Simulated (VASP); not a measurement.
# LuSi2 (P6/mmm) in VASP: further runs

Runs on LuSi2. Level: PBEsol. Tasks: single point.

Program: VASP 6.6.1. These are calculated values, not measurements. Logs are shortened: lines on timing, memory, paths and dates and some standing lists are left out, and cuts for length are marked.

### 1 Starting point

The structure is hexagonal, space group P6/mmm (No. 191). Conventional cell: a = 3.750 Å, b = 3.750 Å, c = 4.050 Å, α = 90.00°, β = 90.00°, γ = 120.00°. Around Lu (site symmetry 6/mmm) lie 12 Si at 2.96 Å. Around Si (site symmetry -6m2) lie 3 Si at 2.17 Å.

### 2 Single point, PBEsol

Input file INCAR:

```
PREC = Accurate ; ENCUT = 900
EDIFF = 1E-8 ; ISMEAR = 0
SIGMA = 0.02 ; LREAL = F
LASPH = T ; NELM = 100
ALGO = Normal ; ISIF = 2
LWAVE = F ; LCHARG = F
GGA = PS ; ADDGRID = F
```

Input file KPOINTS:

```
regular mesh
0
Gamma
  7 7 6
```

Input file POSCAR:

```
LuSi2
1.0
    3.7500000000      0.0000000000      0.0000000000
   -1.8750000000      3.2475952642      0.0000000000
    0.0000000000      0.0000000000      4.0500000000
Lu Si
1 2
Direct
    0.0000000000      0.0000000000      0.0000000000
    0.6666666667      0.3333333333      0.5000000000
    0.3333333333      0.6666666667      0.5000000000
```

Potentials or basis: VASP PAW PBE potentials, release 64 (Lu_3, Si), 4f in core.

Launch:

```
$ cat potpaw_PBE.64/Lu_3/POTCAR potpaw_PBE.64/Si/POTCAR > POTCAR
$ mpirun -np 1 vasp_std > vasp.out
```

OUTCAR:

```text
PREC = Accurate
   ENCUT = 900
   EDIFF = 1E-8
   ISMEAR = 0
   LREAL = F
   LASPH = T
   NELM = 100
   ISIF = 2
   GGA = PS

 ion  position               nearest neighbor table
   1  0.000  0.000  0.000-   2 2.96   3 2.96   2 2.96   3 2.96   2 2.96   2 2.96   3 2.96   3 2.96
                             2 2.96   2 2.96   3 2.96   3 2.96
   2  0.667  0.333  0.500-   3 2.17   3 2.17   3 2.17   1 2.96   1 2.96   1 2.96   1 2.96   1 2.96
                             1 2.96
   3  0.333  0.667  0.500-   2 2.17   2 2.17   2 2.17   1 2.96   1 2.96   1 2.96   1 2.96   1 2.96
                             1 2.96

  LATTYP: Found a hexagonal cell.
 ALAT       =     3.7500000000
 C/A-ratio  =     1.0800000000

  Lattice vectors:

 A1 = (   3.7500000000,   0.0000000000,   0.0000000000)
 A2 = (  -1.8750000000,   3.2475952642,   0.0000000000)
 A3 = (   0.0000000000,   0.0000000000,   4.0500000000)

Analysis of symmetry for initial positions (statically):
=====================================================================
 Subroutine PRICEL returns:
 Original cell was already a primitive cell.

 Routine SETGRP: Setting up the symmetry group for a
 hexagonal supercell.

 Subroutine GETGRP returns: Found 24 space group operations
 (whereof 24 operations were pure point group operations)
 out of a pool of 24 trial point group operations.

The static configuration has the point symmetry D_6h.

Analysis of symmetry for dynamics (positions and initial velocities):
=====================================================================
 Subroutine PRICEL returns:
 Original cell was already a primitive cell.

 Routine SETGRP: Setting up the symmetry group for a
 hexagonal supercell.

 Subroutine GETGRP returns: Found 24 space group operations
 (whereof 24 operations were pure point group operations)
 out of a pool of 24 trial point group operations.

The dynamic configuration has the point symmetry D_6h.

 Subroutine INISYM returns: Found 24 space group operations
 (whereof 24 operations are pure point group operations),
 and found     1 'primitive' translations

----------------------------------------------------------------------------------------

                                     Primitive cell

  volume of cell :      49.3229

  direct lattice vectors                    reciprocal lattice vectors
     3.750000000  0.000000000  0.000000000     0.266666667  0.153960072  0.000000000
    -1.875000000  3.247595264  0.000000000     0.000000000  0.307920144  0.000000000
     0.000000000  0.000000000  4.050000000     0.000000000  0.000000000  0.246913580

  length of vectors
     3.750000000  3.750000000  4.050000000     0.307920144  0.307920144  0.246913580

  position of ions in fractional coordinates (direct lattice)
     0.000000000  0.000000000  0.000000000
     0.666666667  0.333333333  0.500000000
     0.333333333  0.666666667  0.500000000

  ion indices of the primitive-cell ions
   primitive index   ion index
                 1           1
                 2           2
                 3           3

----------------------------------------------------------------------------------------

 KPOINTS: regular mesh

Automatic generation of k-mesh.
 Grid dimensions read from file:
 generate k-points for:    7    7    6

 Generating k-lattice:

  Cartesian coordinates                     Fractional coordinates (reciprocal lattice)
     0.038095238  0.021994296  0.000000000     0.142857143  0.000000000  0.000000000
     0.000000000  0.043988592  0.000000000     0.000000000  0.142857143  0.000000000
     0.000000000  0.000000000  0.041152263     0.000000000  0.000000000  0.166666667

  Length of vectors
     0.043988592  0.043988592  0.041152263

  Shift w.r.t. Gamma in fractional coordinates (k-lattice)
     0.000000000  0.000000000  0.000000000

 Subroutine IBZKPT returns following result:
 ===========================================

 Found     32 irreducible k-points:

 Following reciprocal coordinates:
            Coordinates               Weight
  0.000000  0.000000  0.000000      1.000000
  0.142857  0.000000  0.000000      6.000000
  0.285714 -0.000000  0.000000      6.000000
  0.428571 -0.000000  0.000000      6.000000
  0.142857  0.142857  0.000000      6.000000
  0.285714  0.142857  0.000000     12.000000
[... 16 lines left out ...]
  0.428571  0.142857  0.333333     12.000000
  0.285714  0.285714  0.333333     12.000000
 [... further k-points ...]
   k-points           NKPTS =     32   k-points in BZ     NKDIM =     32   number of bands    NBANDS=     12
   number of dos      NEDOS =    301   number of ions     NIONS =      3
   total plane-waves  NPLWV =  64000
   dimension x,y,z NGX =    40 NGY =   40 NGZ =   40
   dimension x,y,z NGXF=    80 NGYF=   80 NGZF=   80
   ions per type =               1   2
   NGX,Y,Z   is equivalent  to a cutoff of  17.73, 17.73, 16.42 a.u.
   NGXF,Y,Z  is equivalent  to a cutoff of  35.47, 35.47, 32.84 a.u.
 SYSTEM =  unknown system
   PREC   = accura    normal or accurate (medium, high low for compatibility)
   ISTART =      0    job   : 0-new  1-cont  2-samecut
   ICHARG =      2    charge: 1-file 2-atom 10-const
   ISPIN  =      1    spin polarized calculation?
   LNONCOLLINEAR =      F non collinear calculations
   LSORBIT =      F    spin-orbit coupling
   LASPH  =      T    aspherical Exc in radial PAW
   ENCUT  =  900.0 eV  66.15 Ry    8.13 a.u.   9.17  9.17  9.91*2*pi/ulx,y,z
   NELM   =    100;   NELMIN=  2; NELMDL= -5     # of ELM steps
   EDIFF  = 0.1E-07   stopping-criterion for ELM
   LREAL  =      F    real-space projection
   EDIFFG = 0.1E-06   stopping-criterion for IOM
   NSW    =      0    number of steps for IOM
   IBRION =     -1    ionic relax: 0-MD 1-quasi-New 2-CG
   NFREE  =      0    steps in history (QN), initial steepest desc. (CG)
   ISIF   =      2    stress and relaxation
   ISYM   =      2    0-nonsym 1-usesym 2-fastsym
   POTIM  = 0.5000    time-step for ionic-motion
   TEBEG  =    0.0;   TEEND  =   0.0 temperature during run
   PSTRESS=    0.0 pullay stress
   NELECT =      17.0000    total number of electrons
   NUPDOWN=      -1.0000    fix difference up-down
   EMIN   =  10.00;   EMAX   =-10.00  energy-range for DOS
   EFERMI =   0.00;   METHOD = LEGACY
   ISMEAR =     0;   SIGMA  =   0.02  broadening in eV -4-tet -1-fermi 0-gaus
   EFERMI_NEDOS =   21; number of points for ismear=-14 and -15
   IALGO  =     38    algorithm
   IMIX   =      4    mixing-type and parameters
     AMIX     =   0.40;   BMIX     =  1.00
     AMIX_MAG =   1.60;   BMIX_MAG =  1.00
  volume/ion in A,a.u.               =      16.44       110.95
  Fermi-wavevector in a.u.,A,eV,Ry     =   1.147823  2.169072 17.925656  1.317499
  Thomas-Fermi vector in A             =   2.284501
   LORBIT       =      0    0 simple, 1 ext, 2 COOP (PROOUT), +10 PAW based schemes
   GGA     = PS    functional components
   LHFCALC =     F    Hartree Fock is set to
   AEXX    =    0.0000 exact exchange contribution
   IVDW    =     0    specifies the selected vdW correction
   LEPSILON=     F    determine dielectric tensor
   LRPA    =     F    only Hartree local field effects (RPA)
 non-spin polarized calculation
 Gauss-broadening in eV      SIGMA  =   0.02
  energy-cutoff  :      900.00
  volume of cell :       49.32
 maximum number of plane-waves:      3050
 NGX is ok and might be reduce to    40
   NGX = 19   NGY = 19   NGZ = 19

 number of electron      17.0000000 magnetization

 Free energy of the ion-electron system (eV)
  ---------------------------------------------------
  ext. energy  EPLUGINS =         0.00000000
  ---------------------------------------------------
  free energy    TOTEN  =       -17.39495684 eV

  energy without entropy =      -17.39492577  energy(sigma->0) =      -17.39494131

 E-fermi :   8.1266     XC(G=0): -11.2966

 val. band max:        8.0928471353   @ k =   0.1429   0.0000   0.0000
 cond. band min:       8.1632727013   @ k =   0.1429   0.1429   0.3333
 fundamental gap:      0.0704255660
 Fermi energy:         8.1265586277

 k-point     1 :       0.0000    0.0000    0.0000
  band No.  band energies     occupation
      1     -18.8346      2.00000
      2     -18.7008      2.00000
      3     -18.7008      2.00000
      4      -5.5793      2.00000
      5       4.5515      2.00000
      6       4.5551      2.00000
      7       4.5551      2.00000
      8       5.5829      2.00000
      9       8.5942      0.00000
     10       9.1489      0.00000
     11       9.1489      0.00000
     12      10.9409      0.00000

 k-point     2 :       0.1429    0.0000    0.0000
  band No.  band energies     occupation
      1     -18.8281      2.00000
      2     -18.7414      2.00000
      3     -18.7100      2.00000
      4      -5.2748      2.00000
      5       3.1875      2.00000
      6       4.3516      2.00000
      7       4.5184      2.00000
      8       5.8440      2.00000
      9       8.0928      1.98286
     10       9.5955      0.00000
     11      10.1889      0.00000
     12      10.5607      0.00000

 k-point     3 :       0.2857   -0.0000    0.0000
  band No.  band energies     occupation
      1     -18.8308      2.00000
      2     -18.8134      2.00000
      3     -18.7306      2.00000
      4      -4.3974      2.00000
      5       0.9837      2.00000
      6       3.9689      2.00000
      7       4.4869      2.00000
      8       5.7542      2.00000
      9       8.0483      2.00000
     10       9.4040      0.00000
     11       9.8704      0.00000
     12      10.7504      0.00000
[... 286 lines left out ...]
 k-point    23 :       0.4286    0.1429    0.3333
  band No.  band energies     occupation
      1     -18.8841      2.00000
      2     -18.8576      2.00000
      3     -18.7670      2.00000
      4      -2.5311      2.00000
      5      -0.9710      2.00000
      6       2.3889      2.00000
      7       4.3752      2.00000
      8       4.7275      2.00000
      9       8.0794      1.99914
     10      10.3148      0.00000
     11      11.6502      0.00000
     12      11.9102      0.00000

 k-point    24 :       0.2857    0.2857    0.3333
  band No.  band energies     occupation
      1     -18.8577      2.00000
      2     -18.8548      2.00000
      3     -18.8049      2.00000
      4      -2.3284      2.00000
      5      -0.9735      2.00000
      6       1.7128      2.00000
      7       4.3083      2.00000
      8       5.0744      2.00000
      9       9.1947      0.00000
     10      10.3378      0.00000
     11      11.2498      0.00000
     12      11.8278      0.00000

 [... further k-points ...]

------------------------ aborting loop because EDIFF is reached ----------------------------------------

  FORCE on cell =-STRESS in cart. coord.  units (eV):
  Direction    XX          YY          ZZ          XY          YZ          ZX
  --------------------------------------------------------------------------------------
  -------------------------------------------------------------------------------------
  Total        6.8946381      6.8946381     -0.6973892      0.0000000     -0.0000000      0.0000000
  in kB      223.9617565    223.9617565    -22.6536199      0.0000000     -0.0000000      0.0000000
  external PRESSURE =     141.7566310 kB  Pullay stress =       0.0000000 kB

 VOLUME and BASIS-vectors are now :
 -----------------------------------------------------------------------------
  energy-cutoff  :      900.00
  volume of cell :       49.32
      direct lattice vectors                 reciprocal lattice vectors
     3.750000000  0.000000000  0.000000000     0.266666667  0.153960072  0.000000000
    -1.875000000  3.247595264  0.000000000     0.000000000  0.307920144  0.000000000
     0.000000000  0.000000000  4.050000000     0.000000000  0.000000000  0.246913580

 POSITION                                       TOTAL-FORCE (eV/Angst)
 -----------------------------------------------------------------------------------
      0.00000      0.00000      0.00000        -0.000000      0.000000      0.000000
      1.87500      1.08253      2.02500        -0.000000      0.000000      0.000000
     -0.00000      2.16506      2.02500         0.000000      0.000000      0.000000
 -----------------------------------------------------------------------------------
    total drift:                                0.000000     -0.000000      0.000000

  FREE ENERGIE OF THE ION-ELECTRON SYSTEM (eV)
  ---------------------------------------------------
  free  energy   TOTEN  =       -17.3949568399 eV

  energy  without entropy=      -17.3949257729  energy(sigma->0) =      -17.39494131
```

Wall time 52 s (1 thread of Intel Xeon Platinum 8488C (Sapphire Rapids), shared host); peak memory 0.26 GiB.

What came out:

| Quantity | Value |
| --- | --- |
| Free energy | -17.3950 eV |
| Pressure | 14.2 GPa |
| Band gap on the k mesh | none (metal or under the smearing width) |

Stress tensor (GPa, compression positive):
```
22.40  0.00  0.00
 0.00 22.40  0.00
 0.00  0.00 -2.27
```

Levels at points of the mesh, in eV from the Fermi level:
```tsv
k point	band 5	band 6	band 7	band 8	band 9	band 10	band 11	band 12
(0.00, 0.00, 0.00)	-3.58	-3.57	-3.57	-2.54	0.47	1.02	1.02	2.81
(0.00, 0.00, 0.50)	-7.60	-2.78	-2.78	-1.08	-1.08	0.65	0.65	1.64
```

Caveat: the PAW data sets were made with another functional, which shifts forces and pressure a little.

### 3 Single point, PBEsol

Input file INCAR:

```
PREC = Accurate ; ENCUT = 300
EDIFF = 1E-6 ; ISMEAR = 0
SIGMA = 0.05 ; LREAL = F
LASPH = T ; NELM = 100
ALGO = Normal ; ISIF = 2
LWAVE = F ; LCHARG = F
GGA = PS ; ADDGRID = F
```

Input file KPOINTS:

```
regular mesh
0
Gamma
  2 2 2
```

POSCAR is that of step 2.

Potentials or basis: VASP PAW PBE potentials, release 64 (Lu_3, Si), 4f in core.

Launch:

```
$ cat potpaw_PBE.64/Lu_3/POTCAR potpaw_PBE.64/Si/POTCAR > POTCAR
$ mpirun -np 1 vasp_std > vasp.out
```

Run time: 5.5 s. Hardware: 1 thread of Intel Xeon Platinum 8488C (Sapphire Rapids), shared host; peak memory 0.13 GiB.

These settings aren't checked as converged: the numbers below hold their error.

Results:

```yaml
Free_energy: -17.1115 eV
Pressure: 15.3 GPa
Band_gap_on_the_k_mesh: none (metal or under the smearing width)
```

Caveat: the k mesh is coarse (spacing up to 0.97 Å⁻¹), so the values aren't converged; the cutoff is under 1.25 times the usual one of these potentials, so pressure, stress and relaxed cells hold a basis-set (Pulay) error; the PAW data sets were made with another functional, which shifts forces and pressure a little.

### 4 Single point, PBEsol

Changes to INCAR since step 3:

```diff
@@ -1,2 +1,2 @@
-PREC = Accurate ; ENCUT = 300
+PREC = Accurate ; ENCUT = 350
 EDIFF = 1E-6 ; ISMEAR = 0
```

KPOINTS is that of step 3.

POSCAR is that of step 3.

Potentials or basis: VASP PAW PBE potentials, release 64 (Lu_3, Si), 4f in core.

Launch:

```
$ cat potpaw_PBE.64/Lu_3/POTCAR potpaw_PBE.64/Si/POTCAR > POTCAR
$ mpirun -np 1 vasp_std > vasp.out
```

OUTCAR:

```text
PREC = Accurate
   ENCUT = 350
   EDIFF = 1E-6
   ISMEAR = 0
   LREAL = F
   LASPH = T
   NELM = 100
   ISIF = 2
   GGA = PS

 Found      4 irreducible k-points:

 Following reciprocal coordinates:
            Coordinates               Weight
  0.000000  0.000000  0.000000      1.000000
  0.500000  0.000000  0.000000      3.000000
  0.000000  0.000000  0.500000      1.000000
  0.500000  0.000000  0.500000      3.000000
   k-points           NKPTS =      4   k-points in BZ     NKDIM =      4   number of bands    NBANDS=     12
[... 135 lines left out ...]

  FORCE on cell =-STRESS in cart. coord.  units (eV):
  Direction    XX          YY          ZZ          XY          YZ          ZX
  --------------------------------------------------------------------------------------
  -------------------------------------------------------------------------------------
  Total        8.9041580      8.9041580     -3.5997168      0.0000000      0.0000000     -0.0000000
  in kB      289.2379347    289.2379347   -116.9312856      0.0000000      0.0000000     -0.0000000
  external PRESSURE =     153.8481946 kB  Pullay stress =       0.0000000 kB

 VOLUME and BASIS-vectors are now :
 -----------------------------------------------------------------------------
  energy-cutoff  :      350.00
  volume of cell :       49.32
      direct lattice vectors                 reciprocal lattice vectors
     3.750000000  0.000000000  0.000000000     0.266666667  0.153960072  0.000000000
    -1.875000000  3.247595264  0.000000000     0.000000000  0.307920144  0.000000000
     0.000000000  0.000000000  4.050000000     0.000000000  0.000000000  0.246913580

 POSITION                                       TOTAL-FORCE (eV/Angst)
 -----------------------------------------------------------------------------------
      0.00000      0.00000      0.00000        -0.000000      0.000000      0.000000
      1.87500      1.08253      2.02500         0.000000      0.000000      0.000000
     -0.00000      2.16506      2.02500        -0.000000      0.000000      0.000000
 -----------------------------------------------------------------------------------
    total drift:                               -0.000000      0.000000      0.000000

  FREE ENERGIE OF THE ION-ELECTRON SYSTEM (eV)
  ---------------------------------------------------
  free  energy   TOTEN  =       -17.1226349957 eV

  energy  without entropy=      -17.1226336794  energy(sigma->0) =      -17.12263434
```

OSZICAR:

```text
N       E                     dE             d eps       ncg     rms          rms(c)
DAV:   1     0.291613458094E+02    0.29161E+02   -0.62431E+03   160   0.114E+03
DAV:   2    -0.161793821347E+02   -0.45341E+02   -0.44044E+02   160   0.359E+02
DAV:   3    -0.177735185157E+02   -0.15941E+01   -0.15733E+01   152   0.419E+01
DAV:   4    -0.180156798458E+02   -0.24216E+00   -0.24185E+00   168   0.516E+00
DAV:   5    -0.180229199542E+02   -0.72401E-02   -0.72375E-02   136   0.878E-01    0.224E+01
DAV:   6    -0.172169992800E+02    0.80592E+00   -0.14991E+00   164   0.142E+01    0.151E+01
DAV:   7    -0.171545017347E+02    0.62498E-01   -0.10321E+00   168   0.123E+01    0.305E+00
DAV:   8    -0.171263721723E+02    0.28130E-01   -0.30339E-01   160   0.620E+00    0.361E-01
DAV:   9    -0.171226109149E+02    0.37613E-02   -0.19302E-02   168   0.157E+00    0.257E-01
DAV:  10    -0.171226573518E+02   -0.46437E-04   -0.80273E-04   136   0.245E-01    0.227E-01
DAV:  11    -0.171226349052E+02    0.22447E-04   -0.11809E-04   160   0.123E-01    0.221E-02
DAV:  12    -0.171226349957E+02   -0.90495E-07   -0.54252E-06   136   0.226E-02
   1 F= -.17122635E+02 E0= -.17122634E+02  d E =-.131628E-05
```

stdout:

```text
POSCAR found type information on POSCAR LuSi
 POSCAR found :  2 types and       3 ions
 scaLAPACK will be used
 -----------------------------------------------------------------------------
|                                                                             |
|                                                                             |
|     You enforced a specific xc type in the INCAR file but a different       |
|     I HOPE YOU KNOW WHAT YOU ARE DOING!                                     |
|                                                                             |
 -----------------------------------------------------------------------------

 LDA part: xc-table for (Slater+PW92), standard interpolation
 POSCAR, INCAR and KPOINTS ok, starting setup
 FFT: planning ... GRIDC
 FFT: planning ... GRID_SOFT
 FFT: planning ... GRID
 WAVECAR not read
 entering main loop
```

Wall time 6.7 s (1 thread of Intel Xeon Platinum 8488C (Sapphire Rapids), shared host); peak memory 0.14 GiB.

The run converged, but some of its settings lie outside the range that counts as converged, so its numbers aren't taken as properties of the crystal.

What came out:

```
Free energy            : -17.1226 eV
Pressure               : 15.4 GPa
Band gap on the k mesh : none (metal or under the smearing width)
```

Caveat: the k mesh is coarse (spacing up to 0.97 Å⁻¹), so the values aren't converged; the PAW data sets were made with another functional, which shifts forces and pressure a little.
